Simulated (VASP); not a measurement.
# PbSe: band edges, masses and strain, part 2 of 3

Aim: the gap of PbSe, the masses at its band edges and their response to strain. The start is a cell from a database of measured crystal structures.

VASP 6.6.1, plane waves and PAW; the level of theory is named at each step.

So far, least gap on mesh and path (eV): step 3 (bands on a dense mesh, PBE) 0.291; step 5 (bands with spin-orbit coupling, PBE, spin-orbit coupling) 0.0958.

## (8) Bands on the mesh of the strain series

The unstrained gap is taken on the mesh of the strained cells, so that mesh errors cancel.

Contents of INCAR:

```
SYSTEM = PbSe
PREC = Accurate
ENCUT = 400
EDIFF = 1E-06
NELM = 100
ISMEAR = 0
SIGMA = 0.02
LREAL = .FALSE.
ALGO = Normal
GGA = PE
NBANDS = 22
LORBIT = 11
LWAVE = .FALSE.
LCHARG = .FALSE.
KPAR = 4
ISIF = 2
```

Contents of POSCAR:

```
PbSe
1.0
    0.0000000000      3.0606500000      3.0606500000
    3.0606500000      0.0000000000      3.0606500000
    3.0606500000      3.0606500000      0.0000000000
Pb Se
1 1
Direct
    0.0000000000      0.0000000000      0.0000000000
    0.5000000000      0.5000000000      0.5000000000
```

Contents of KPOINTS:

```
Automatic mesh
0
Gamma
8 8 8
0 0 0
```

Contents of KPOINTS_OPT:

```
Line mode
16
Line-mode
Reciprocal
  0.00000000   0.00000000   0.00000000 GAMMA
  0.50000000   0.00000000   0.50000000 X

  0.50000000   0.00000000   0.50000000 X
  0.50000000   0.25000000   0.75000000 W

  0.50000000   0.25000000   0.75000000 W
  0.37500000   0.37500000   0.75000000 K

  0.37500000   0.37500000   0.75000000 K
  0.00000000   0.00000000   0.00000000 GAMMA

  0.00000000   0.00000000   0.00000000 GAMMA
  0.50000000   0.50000000   0.50000000 L

  0.50000000   0.50000000   0.50000000 L
  0.62500000   0.25000000   0.62500000 U

  0.62500000   0.25000000   0.62500000 U
  0.50000000   0.25000000   0.75000000 W

  0.50000000   0.25000000   0.75000000 W
  0.50000000   0.50000000   0.50000000 L

  0.50000000   0.50000000   0.50000000 L
  0.37500000   0.37500000   0.75000000 K

  0.62500000   0.25000000   0.62500000 U
  0.50000000   0.00000000   0.50000000 X
```

The projector-augmented-wave data sets are Pb_d and Se (PBE family, release 64).

Command:

```bash
mpirun -np 4 vasp_std
```

Run time: 39 s. Hardware: 4 MPI ranks of AMD EPYC 7R43, shared host; peak memory 0.58 GiB; 2.5 min of CPU time.

Numbers from this step:

```yaml
scf_cycles: 12
bands: 22
irreducible_k_points: 29
free_energy_toten: -8.178 eV
fermi_energy: 5.159 eV
pressure: 2.380 GPa
least_gap_on_mesh_and_path: 0.2913 eV
least_direct_gap_on_mesh_and_path: 0.2913 eV
```

The electronic bands at the labelled points (eV, zero at the valence-band top; v1 is the highest filled band, c1 the lowest empty one):

```tsv
point	v4	v3	v2	v1	c1	c2	c3	c4
Γ	-6.30	-1.88	-1.88	-1.88	4.71	4.71	4.71	6.51
0.53 of the way	-7.43	-2.67	-2.67	-1.94	2.67	4.44	4.82	4.82
X	-7.38	-4.98	-3.24	-3.24	3.69	5.61	5.61	6.05
0.53 of the way	-7.77	-4.75	-3.61	-2.12	3.65	4.16	5.68	6.21
W	-8.02	-4.23	-4.23	-0.80	1.89	4.95	4.95	7.73
0.47 of the way	-8.03	-4.48	-3.67	-1.33	2.45	4.49	5.29	6.65
K	-8.04	-4.58	-2.73	-2.40	3.39	4.01	5.44	5.82
0.47 of the way	-7.91	-3.02	-1.38	-0.40	1.15	2.10	4.23	7.31
Γ	-6.30	-1.88	-1.88	-1.88	4.71	4.71	4.71	6.51
0.47 of the way	-7.45	-1.74	-1.74	-1.12	2.34	3.06	3.06	6.46
L	-8.80	-1.47	-1.47	0.00	0.29	1.70	1.70	8.55
0.47 of the way	-8.58	-3.04	-1.98	-1.27	1.69	2.51	3.73	7.57
U	-8.04	-4.58	-2.73	-2.40	3.39	4.01	5.44	5.82
0.47 of the way	-8.03	-4.50	-3.56	-1.47	2.59	4.42	5.32	6.49
W	-8.02	-4.23	-4.23	-0.80	1.89	4.95	4.95	7.73
0.47 of the way	-8.44	-3.37	-3.02	-0.83	1.44	3.61	4.25	7.59
L	-8.80	-1.47	-1.47	0.00	0.29	1.70	1.70	8.55
0.53 of the way	-8.52	-3.32	-2.09	-1.45	1.95	2.70	4.06	7.34
K	-8.04	-4.58	-2.73	-2.40	3.39	4.01	5.44	5.82
jump to U	-8.04	-4.58	-2.73	-2.40	3.39	4.01	5.44	5.82
0.53 of the way	-7.58	-4.89	-3.12	-3.02	3.84	5.16	5.35	5.90
X	-7.38	-4.98	-3.24	-3.24	3.69	5.61	5.61	6.05
```

Of the projections kept (Pb, Se), the largest for each band there; the rest of the weight can lie on other orbitals:

```tsv
point	v4	v3	v2	v1	c1	c2	c3	c4
Γ	Pb 0.68	Se 0.86	Se 0.86	Se 0.86	Pb 0.84	Pb 0.84	Pb 0.84	Se 0.52
X	Pb 0.93	Se 0.65	Se 0.74	Se 0.74	Pb 0.56	Pb 0.60	Pb 0.60	Se 0.66
W	Pb 0.95	Se 0.68	Se 0.68	Se 0.82	Pb 0.86	Se 0.70	Se 0.70	Pb 0.74
K	Pb 0.93	Se 0.67	Se 0.77	Se 0.61	Se 0.55	Pb 0.64	Se 0.67	Pb 0.75
Γ	Pb 0.68	Se 0.86	Se 0.86	Se 0.86	Pb 0.84	Pb 0.84	Pb 0.84	Se 0.52
L	Pb 0.89	Se 0.95	Se 0.95	Se 0.61	Pb 0.70	Pb 0.91	Pb 0.91	Se 0.73
```

On this path the gap is direct, 0.29 eV, with the valence top at L and the conduction bottom at L.

## (9) Strained cell, atoms relaxed, strain hydrostatic -0.5 %

Strain can move atoms inside the cell where symmetry leaves them free, so a relaxation comes before the gap is read.

Edit INCAR of step 8 so:

```diff
@@ -10,3 +10,3 @@
 GGA = PE
-NBANDS = 22
+NBANDS = 16
 LORBIT = 11
@@ -15,2 +15,5 @@
 KPAR = 4
+IBRION = 2
+NSW = 30
 ISIF = 2
+EDIFFG = -0.003
```

Contents of POSCAR:

```
PbSe
1.0
    0.0000000000      3.0453467500      3.0453467500
    3.0453467500      0.0000000000      3.0453467500
    3.0453467500      3.0453467500      0.0000000000
Pb Se
1 1
Direct
    0.0000000000      0.0000000000      0.0000000000
    0.5000000000      0.5000000000      0.5000000000
```

KPOINTS is that of step 8.

Command:

```bash
mpirun -np 4 vasp_std
```

It took 8.4 s on 4 MPI ranks; peak memory 0.49 GiB.

The forces vanish from the start, and no atom moves.

Numbers from this step:

```yaml
bands: 16
free_energy_toten: -8.163 eV
fermi_energy: 5.362 eV
pressure: 3.272 GPa
gap_on_the_k_mesh: 0.2399 eV
least_direct_gap_on_the_k_mesh: 0.2399 eV
```

## (10) Bands of the strained cell, strain hydrostatic -0.5 %

The gap is read at the strained, relaxed geometry.

Edit INCAR of step 9 so:

```diff
@@ -10,3 +10,3 @@
 GGA = PE
-NBANDS = 16
+NBANDS = 22
 LORBIT = 11
@@ -15,5 +15,2 @@
 KPAR = 4
-IBRION = 2
-NSW = 30
 ISIF = 2
-EDIFFG = -0.003
```

POSCAR is that of step 9.

KPOINTS is that of step 9.

KPOINTS_OPT is that of step 8.

Command:

```bash
mpirun -np 4 vasp_std
```

The job ended after 51 s (4 MPI ranks; peak memory 0.59 GiB; 3.3 min of CPU time).

This step gave:

| Quantity | Value |
| --- | --- |
| bands | 22 |
| Fermi energy | 5.394 eV |
| pressure | 3.269 GPa |
| least gap on mesh and path | 0.2398 eV |
| least direct gap on mesh and path | 0.2398 eV |
| valence top at k | 0.5, 0.5, 0.5 |
| least direct gap at k | 0.5, 0.5, 0.5 |

The electronic bands at the labelled points (eV, zero at the valence-band top; v1 is the highest filled band, c1 the lowest empty one):

```tsv
point	v4	v3	v2	v1	c1	c2	c3	c4
Γ	-6.29	-1.96	-1.96	-1.96	4.73	4.73	4.73	6.47
0.47 of the way	-7.35	-2.63	-2.63	-1.41	2.16	4.59	4.71	4.71
X	-7.42	-5.13	-3.35	-3.35	3.61	5.65	5.65	6.10
0.53 of the way	-7.83	-4.89	-3.72	-2.20	3.66	4.11	5.71	6.25
W	-8.09	-4.36	-4.36	-0.84	1.86	4.94	4.94	7.74
0.47 of the way	-8.10	-4.61	-3.79	-1.39	2.44	4.47	5.30	6.66
K	-8.12	-4.71	-2.83	-2.47	3.38	4.02	5.46	5.80
0.47 of the way	-7.97	-3.12	-1.46	-0.42	1.12	2.06	4.21	7.31
Γ	-6.29	-1.96	-1.96	-1.96	4.73	4.73	4.73	6.47
0.53 of the way	-7.75	-1.78	-1.78	-1.01	1.96	2.75	2.75	6.58
L	-8.91	-1.54	-1.54	0.00	0.24	1.65	1.65	8.55
0.47 of the way	-8.68	-3.14	-2.06	-1.32	1.66	2.48	3.73	7.54
U	-8.12	-4.71	-2.83	-2.47	3.38	4.02	5.46	5.80
0.47 of the way	-8.10	-4.63	-3.67	-1.53	2.58	4.41	5.34	6.50
W	-8.09	-4.36	-4.36	-0.84	1.86	4.94	4.94	7.74
0.47 of the way	-8.53	-3.48	-3.12	-0.87	1.41	3.61	4.26	7.57
L	-8.91	-1.54	-1.54	0.00	0.24	1.65	1.65	8.55
0.53 of the way	-8.61	-3.43	-2.17	-1.50	1.93	2.68	4.07	7.31
K	-8.12	-4.71	-2.83	-2.47	3.38	4.02	5.46	5.80
jump to U	-8.12	-4.71	-2.83	-2.47	3.38	4.02	5.46	5.80
0.47 of the way	-7.69	-5.01	-3.19	-3.06	3.80	5.06	5.34	5.90
X	-7.42	-5.13	-3.35	-3.35	3.61	5.65	5.65	6.10
```

Of the projections kept (Pb, Se), the largest for each band there; the rest of the weight can lie on other orbitals:

```tsv
point	v4	v3	v2	v1	c1	c2	c3	c4
Γ	Pb 0.68	Se 0.86	Se 0.86	Se 0.86	Pb 0.84	Pb 0.84	Pb 0.84	Se 0.52
X	Pb 0.92	Se 0.65	Se 0.74	Se 0.74	Pb 0.56	Pb 0.60	Pb 0.60	Se 0.67
W	Pb 0.95	Se 0.68	Se 0.68	Se 0.81	Pb 0.86	Se 0.71	Se 0.71	Pb 0.73
K	Pb 0.93	Se 0.66	Se 0.77	Se 0.60	Se 0.55	Pb 0.64	Se 0.68	Pb 0.75
Γ	Pb 0.68	Se 0.86	Se 0.86	Se 0.86	Pb 0.84	Pb 0.84	Pb 0.84	Se 0.52
L	Pb 0.89	Se 0.94	Se 0.94	Se 0.61	Pb 0.69	Pb 0.91	Pb 0.91	Se 0.73
```

The path shows a direct gap of 0.24 eV (valence top at L, conduction bottom at L).

## (11) Strained cell, atoms relaxed, strain hydrostatic 0.5 %

Edit INCAR of step 10 so:

```diff
@@ -10,3 +10,3 @@
 GGA = PE
-NBANDS = 22
+NBANDS = 16
 LORBIT = 11
@@ -15,2 +15,5 @@
 KPAR = 4
+IBRION = 2
+NSW = 30
 ISIF = 2
+EDIFFG = -0.003
```

Contents of POSCAR:

```
PbSe
1.0
    0.0000000000      3.0759532500      3.0759532500
    3.0759532500      0.0000000000      3.0759532500
    3.0759532500      3.0759532500      0.0000000000
Pb Se
1 1
Direct
    0.0000000000      0.0000000000      0.0000000000
    0.5000000000      0.5000000000      0.5000000000
```

KPOINTS is that of step 10.

Command:

```bash
mpirun -np 4 vasp_std
```

Wall time 11 s (4 MPI ranks); peak memory 0.49 GiB.

The forces vanish from the start, and no atom moves.

## (12) Bands of the strained cell, strain hydrostatic 0.5 %

Edit INCAR of step 11 so:

```diff
@@ -10,3 +10,3 @@
 GGA = PE
-NBANDS = 16
+NBANDS = 22
 LORBIT = 11
@@ -15,5 +15,2 @@
 KPAR = 4
-IBRION = 2
-NSW = 30
 ISIF = 2
-EDIFFG = -0.003
```

POSCAR is that of step 11.

KPOINTS is that of step 11.

KPOINTS_OPT is that of step 10.

Command:

```bash
mpirun -np 4 vasp_std
```

Run time: 56 s. Hardware: 4 MPI ranks; peak memory 0.59 GiB; 3.6 min of CPU time.

Electronic bands along the path, in eV, zero at the valence-band top; v1 is the highest filled band, c1 the lowest empty one:

```tsv
point	v4	v3	v2	v1	c1	c2	c3	c4
Γ	-6.32	-1.80	-1.80	-1.80	4.69	4.69	4.69	6.56
0.53 of the way	-7.39	-2.58	-2.58	-1.87	2.67	4.51	4.80	4.80
X	-7.35	-4.85	-3.13	-3.13	3.77	5.57	5.57	6.00
0.47 of the way	-7.65	-4.67	-3.42	-2.27	3.99	4.12	5.72	6.03
W	-7.95	-4.11	-4.11	-0.75	1.91	4.95	4.95	7.71
0.53 of the way	-7.96	-4.37	-3.45	-1.41	2.60	4.43	5.30	6.49
K	-7.97	-4.45	-2.63	-2.32	3.40	4.00	5.41	5.85
0.53 of the way	-7.64	-2.68	-1.32	-0.49	1.45	2.31	4.20	7.01
Γ	-6.32	-1.80	-1.80	-1.80	4.69	4.69	4.69	6.56
0.53 of the way	-7.64	-1.62	-1.62	-0.94	2.00	2.80	2.80	6.65
L	-8.71	-1.40	-1.40	0.00	0.34	1.74	1.74	8.54
0.47 of the way	-8.49	-2.94	-1.90	-1.23	1.71	2.53	3.72	7.59
U	-7.97	-4.45	-2.63	-2.32	3.40	4.00	5.41	5.85
0.53 of the way	-7.96	-4.35	-3.56	-1.28	2.46	4.50	5.27	6.65
W	-7.95	-4.11	-4.11	-0.75	1.91	4.95	4.95	7.71
0.47 of the way	-8.35	-3.26	-2.93	-0.79	1.48	3.62	4.23	7.60
L	-8.71	-1.40	-1.40	0.00	0.34	1.74	1.74	8.54
0.53 of the way	-8.43	-3.22	-2.00	-1.40	1.96	2.72	4.05	7.36
K	-7.97	-4.45	-2.63	-2.32	3.40	4.00	5.41	5.85
jump to U	-7.97	-4.45	-2.63	-2.32	3.40	4.00	5.41	5.85
0.47 of the way	-7.58	-4.73	-2.98	-2.87	3.91	5.00	5.29	5.81
X	-7.35	-4.85	-3.13	-3.13	3.77	5.57	5.57	6.00
```

Of the projections kept (Pb, Se), the largest for each band there; the rest of the weight can lie on other orbitals:

```tsv
point	v4	v3	v2	v1	c1	c2	c3	c4
Γ	Pb 0.69	Se 0.86	Se 0.86	Se 0.86	Pb 0.84	Pb 0.84	Pb 0.84	Se 0.52
X	Pb 0.93	Se 0.65	Se 0.75	Se 0.75	Pb 0.56	Pb 0.60	Pb 0.60	Se 0.66
W	Pb 0.95	Se 0.68	Se 0.68	Se 0.82	Pb 0.87	Se 0.69	Se 0.69	Pb 0.74
K	Pb 0.94	Se 0.67	Se 0.78	Se 0.61	Se 0.54	Pb 0.64	Se 0.67	Pb 0.75
Γ	Pb 0.69	Se 0.86	Se 0.86	Se 0.86	Pb 0.84	Pb 0.84	Pb 0.84	Se 0.52
L	Pb 0.90	Se 0.95	Se 0.95	Se 0.62	Pb 0.70	Pb 0.92	Pb 0.92	Se 0.73
```

The path shows a direct gap of 0.34 eV (valence top at L, conduction bottom at L).

## (13) Strained cell, atoms relaxed, strain along x -0.5 %

Edit INCAR of step 12 so:

```diff
@@ -10,3 +10,3 @@
 GGA = PE
-NBANDS = 22
+NBANDS = 16
 LORBIT = 11
@@ -15,2 +15,5 @@
 KPAR = 4
+IBRION = 2
+NSW = 30
 ISIF = 2
+EDIFFG = -0.003
```

Contents of POSCAR:

```
PbSe
1.0
    0.0000000000      3.0606500000      3.0606500000
    3.0453467500      0.0000000000      3.0606500000
    3.0453467500      3.0606500000      0.0000000000
Pb Se
1 1
Direct
    0.0000000000      0.0000000000      0.0000000000
    0.5000000000      0.5000000000      0.5000000000
```

KPOINTS is that of step 12.

Command:

```bash
mpirun -np 4 vasp_std
```

It took 17 s on 4 MPI ranks; peak memory 0.53 GiB; 63 s of CPU time.

The run keeps the 16 symmetry operations of its start, so it cannot find a distortion of lower symmetry.

The forces vanish from the start, and no atom moves.

## (14) Bands of the strained cell, strain along x -0.5 %

Edit INCAR of step 13 so:

```diff
@@ -10,3 +10,3 @@
 GGA = PE
-NBANDS = 16
+NBANDS = 22
 LORBIT = 11
@@ -15,5 +15,2 @@
 KPAR = 4
-IBRION = 2
-NSW = 30
 ISIF = 2
-EDIFFG = -0.003
```

POSCAR is that of step 13.

KPOINTS is that of step 13.

Contents of KPOINTS_OPT:

```
Line mode
16
Line-mode
Reciprocal
  0.00000000   0.00000000   0.00000000 GAMMA
  0.50000000   0.00000000   0.50000000 X

  0.50000000   0.00000000   0.50000000 X
  0.75251888   0.25251888   0.50000000 Y

  0.75251888   0.25251888   0.50000000 Y
  0.75251888   0.37625944   0.37625944 S

  0.75251888   0.37625944   0.37625944 S
  0.00000000   0.00000000   0.00000000 GAMMA

  0.00000000   0.00000000   0.00000000 GAMMA
  0.00000000  -0.50000000  -0.50000000 Z

  0.00000000  -0.50000000  -0.50000000 Z
  0.24748112  -0.37625944  -0.37625944 S1

  0.24748112  -0.37625944  -0.37625944 S1
  0.50000000   0.00000000   0.00000000 N

  0.50000000   0.00000000   0.00000000 N
  0.50000000  -0.25000000   0.25000000 P

  0.50000000  -0.25000000   0.25000000 P
  0.24748112  -0.50000000  -0.25251888 Y1

  0.24748112  -0.50000000  -0.25251888 Y1
  0.00000000  -0.50000000  -0.50000000 Z

  0.50000000   0.00000000   0.50000000 X
  0.50000000  -0.25000000   0.25000000 P
```

Command:

```bash
mpirun -np 4 vasp_std
```

Run time: 52 s. Hardware: 4 MPI ranks; peak memory 0.75 GiB.

Electronic bands along the path, in eV, zero at the valence-band top; v1 is the highest filled band, c1 the lowest empty one:

```tsv
point	v4	v3	v2	v1	c1	c2	c3	c4
Γ	-6.30	-1.94	-1.89	-1.89	4.68	4.68	4.79	6.49
0.53 of the way	-7.43	-2.73	-2.68	-1.98	2.67	4.41	4.79	4.90
X	-7.39	-5.03	-3.30	-3.24	3.67	5.57	5.69	6.04
0.53 of the way	-7.78	-4.79	-3.67	-2.11	3.58	4.17	5.66	6.28
Y	-8.04	-4.30	-4.26	-0.82	1.87	4.91	5.00	7.66
0.47 of the way	-8.04	-4.54	-3.71	-1.40	2.48	4.46	5.35	6.60
S	-8.06	-4.64	-2.78	-2.45	3.40	4.03	5.50	5.77
0.47 of the way	-7.92	-3.08	-1.41	-0.42	1.13	2.08	4.27	7.34
Γ	-6.30	-1.94	-1.89	-1.89	4.68	4.68	4.79	6.49
0.47 of the way	-7.35	-2.56	-2.56	-1.34	2.17	4.63	4.67	4.67
Z	-7.41	-5.04	-3.28	-3.28	3.65	5.61	5.61	6.11
0.47 of the way	-7.60	-4.95	-3.17	-3.07	3.80	5.16	5.35	5.96
S1	-8.06	-4.64	-2.78	-2.45	3.40	4.03	5.50	5.77
0.47 of the way	-8.55	-3.36	-2.13	-1.50	1.95	2.70	4.12	7.29
N	-8.84	-1.50	-1.49	0.00	0.27	1.67	1.70	8.55
0.47 of the way	-8.55	-3.16	-2.75	-0.80	1.34	3.21	3.92	7.68
P	-8.06	-4.26	-4.26	-0.78	1.90	4.93	4.93	7.75
0.47 of the way	-8.07	-4.61	-2.80	-2.36	3.37	4.01	5.42	5.85
Y1	-8.04	-4.30	-4.26	-0.82	1.87	4.91	5.00	7.66
0.53 of the way	-7.72	-4.86	-3.57	-2.41	4.02	4.03	5.82	6.05
Z	-7.41	-5.04	-3.28	-3.28	3.65	5.61	5.61	6.11
jump to X	-7.39	-5.03	-3.30	-3.24	3.67	5.57	5.69	6.04
0.53 of the way	-7.79	-4.79	-3.62	-2.15	3.70	4.14	5.66	6.19
P	-8.06	-4.26	-4.26	-0.78	1.90	4.93	4.93	7.75
```

Of the projections kept (Pb, Se), the largest for each band there; the rest of the weight can lie on other orbitals:

```tsv
point	v4	v3	v2	v1	c1	c2	c3	c4
Γ	Pb 0.68	Se 0.85	Se 0.86	Se 0.86	Pb 0.84	Pb 0.84	Pb 0.83	Se 0.52
X	Pb 0.92	Se 0.65	Se 0.74	Se 0.75	Pb 0.56	Pb 0.60	Pb 0.60	Se 0.66
Y	Pb 0.95	Se 0.68	Se 0.68	Se 0.82	Pb 0.86	Se 0.70	Se 0.70	Pb 0.74
S	Pb 0.93	Se 0.66	Se 0.77	Se 0.61	Se 0.55	Pb 0.64	Se 0.68	Pb 0.75
Γ	Pb 0.68	Se 0.85	Se 0.86	Se 0.86	Pb 0.84	Pb 0.84	Pb 0.83	Se 0.52
Z	Pb 0.93	Se 0.65	Se 0.74	Se 0.74	Pb 0.56	Pb 0.60	Pb 0.60	Se 0.67
```

On this path the gap is direct, 0.27 eV, with the valence top at N and the conduction bottom at N.

(Part 2 of 3 ends here.)

[Lines on the potential files, build, host, timing and source positions are cut from VASP's logs without a mark.]

[Logs are printed without paths, hosts, clocks, repeated set-up lines and the standing remarks that a program may print on its own settings, such as how far it seeks lower states.]

[Hosts, paths, dates, database ids (printed as entryN), source tags and the programs' standing remarks are cut or masked in the printed files.]

[In band tables of VASP the shares of atoms and orbitals are scaled to a sum of 1 inside the atoms' spheres.]
